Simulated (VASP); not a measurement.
Wanted: the native input for a VASP 6.6.1 run.

```
Task                   : single point
Functional             : PBEsol
Potentials or basis    : VASP PAW PBE potentials, release 64 (Ta_pv, Cu, N)
Cutoff                 : 520 eV
k mesh                 : 2 × 2 × 2
Occupations            : fermi-dirac, width 0.05 eV
Spin                   : no spin polarisation
Dipole correction      : no
Further INCAR settings : LREAL = Auto; ALGO = Normal; EDIFF = 1e-06; NBANDS = 72
```

The structure of Ta4Cu3N8 (a cell with a defect) lies in POSCAR:

```
Ta4Cu3N8
1.0
   -3.1987200000     -1.8467820000      5.9289200000
    3.1987200000     -1.8467820000      5.9289200000
    0.0000000000      3.6935640000      5.9289200000
Ta Cu N
4 3 8
Direct
    0.4935599016      0.5115045795      0.4993916425
    0.0040913459      0.0050604835      0.4837878628
    0.0086447849      0.4766444848      0.0000605074
    0.5050694352     -0.0037903587      0.0234876600
   -0.0125869488     -0.0380346279      0.0359308742
    0.5082496201      0.0054547522      0.4926677832
   -0.0357400374      0.5090091123      0.5144150227
    0.1062731332      0.1245929611      0.0842165852
    0.8885567709      0.9499875933      0.8363441484
    0.6267314566      0.6516789356      0.0704862028
    0.3903893755      0.4136174167      0.8569027832
    0.6170471612      0.1595829255      0.5690618775
    0.3669772205      0.9196983089      0.3813685664
    0.1303884253      0.6314638554      0.5691995803
    0.9086237716      0.3930738016      0.3505426324
```

One way to write it, as run:

INCAR

```
  PREC = Accurate
  ENCUT = 520
  EDIFF = 1E-6
  ISMEAR = -1
  SIGMA = 0.05
  LREAL = Auto
  LASPH = T
  NELM = 100
  ALGO = Normal
  ISIF = 2
  LWAVE = F
  LCHARG = F
  GGA = PS
  NBANDS = 72
```

KPOINTS

```
Automatic mesh
0
Gamma
  2 2 2
```

Potentials or basis: VASP PAW PBE potentials, release 64 (Ta_pv, Cu, N).

Run with:

```bash
$ cat potpaw_PBE.64/Ta_pv/POTCAR potpaw_PBE.64/Cu/POTCAR potpaw_PBE.64/N/POTCAR > POTCAR
$ mpirun -np 1 vasp_std > vasp.out
```

It gave:

```
Pressure               : -1.1 GPa
Largest force          : 4.524 eV/Å
Band gap on the k mesh : none (metal or under the smearing width)
```

Caveat: the k mesh is coarse (spacing up to 0.59 Å⁻¹), so the values aren't converged; the PAW data sets were made with another functional, which shifts forces and pressure a little; the run has no spin polarisation.

Wall time 21 min on 1 thread of AMD EPYC 7R43 64-Core Processor (Zen 3), with other jobs on the host, peak memory 0.38 GiB.
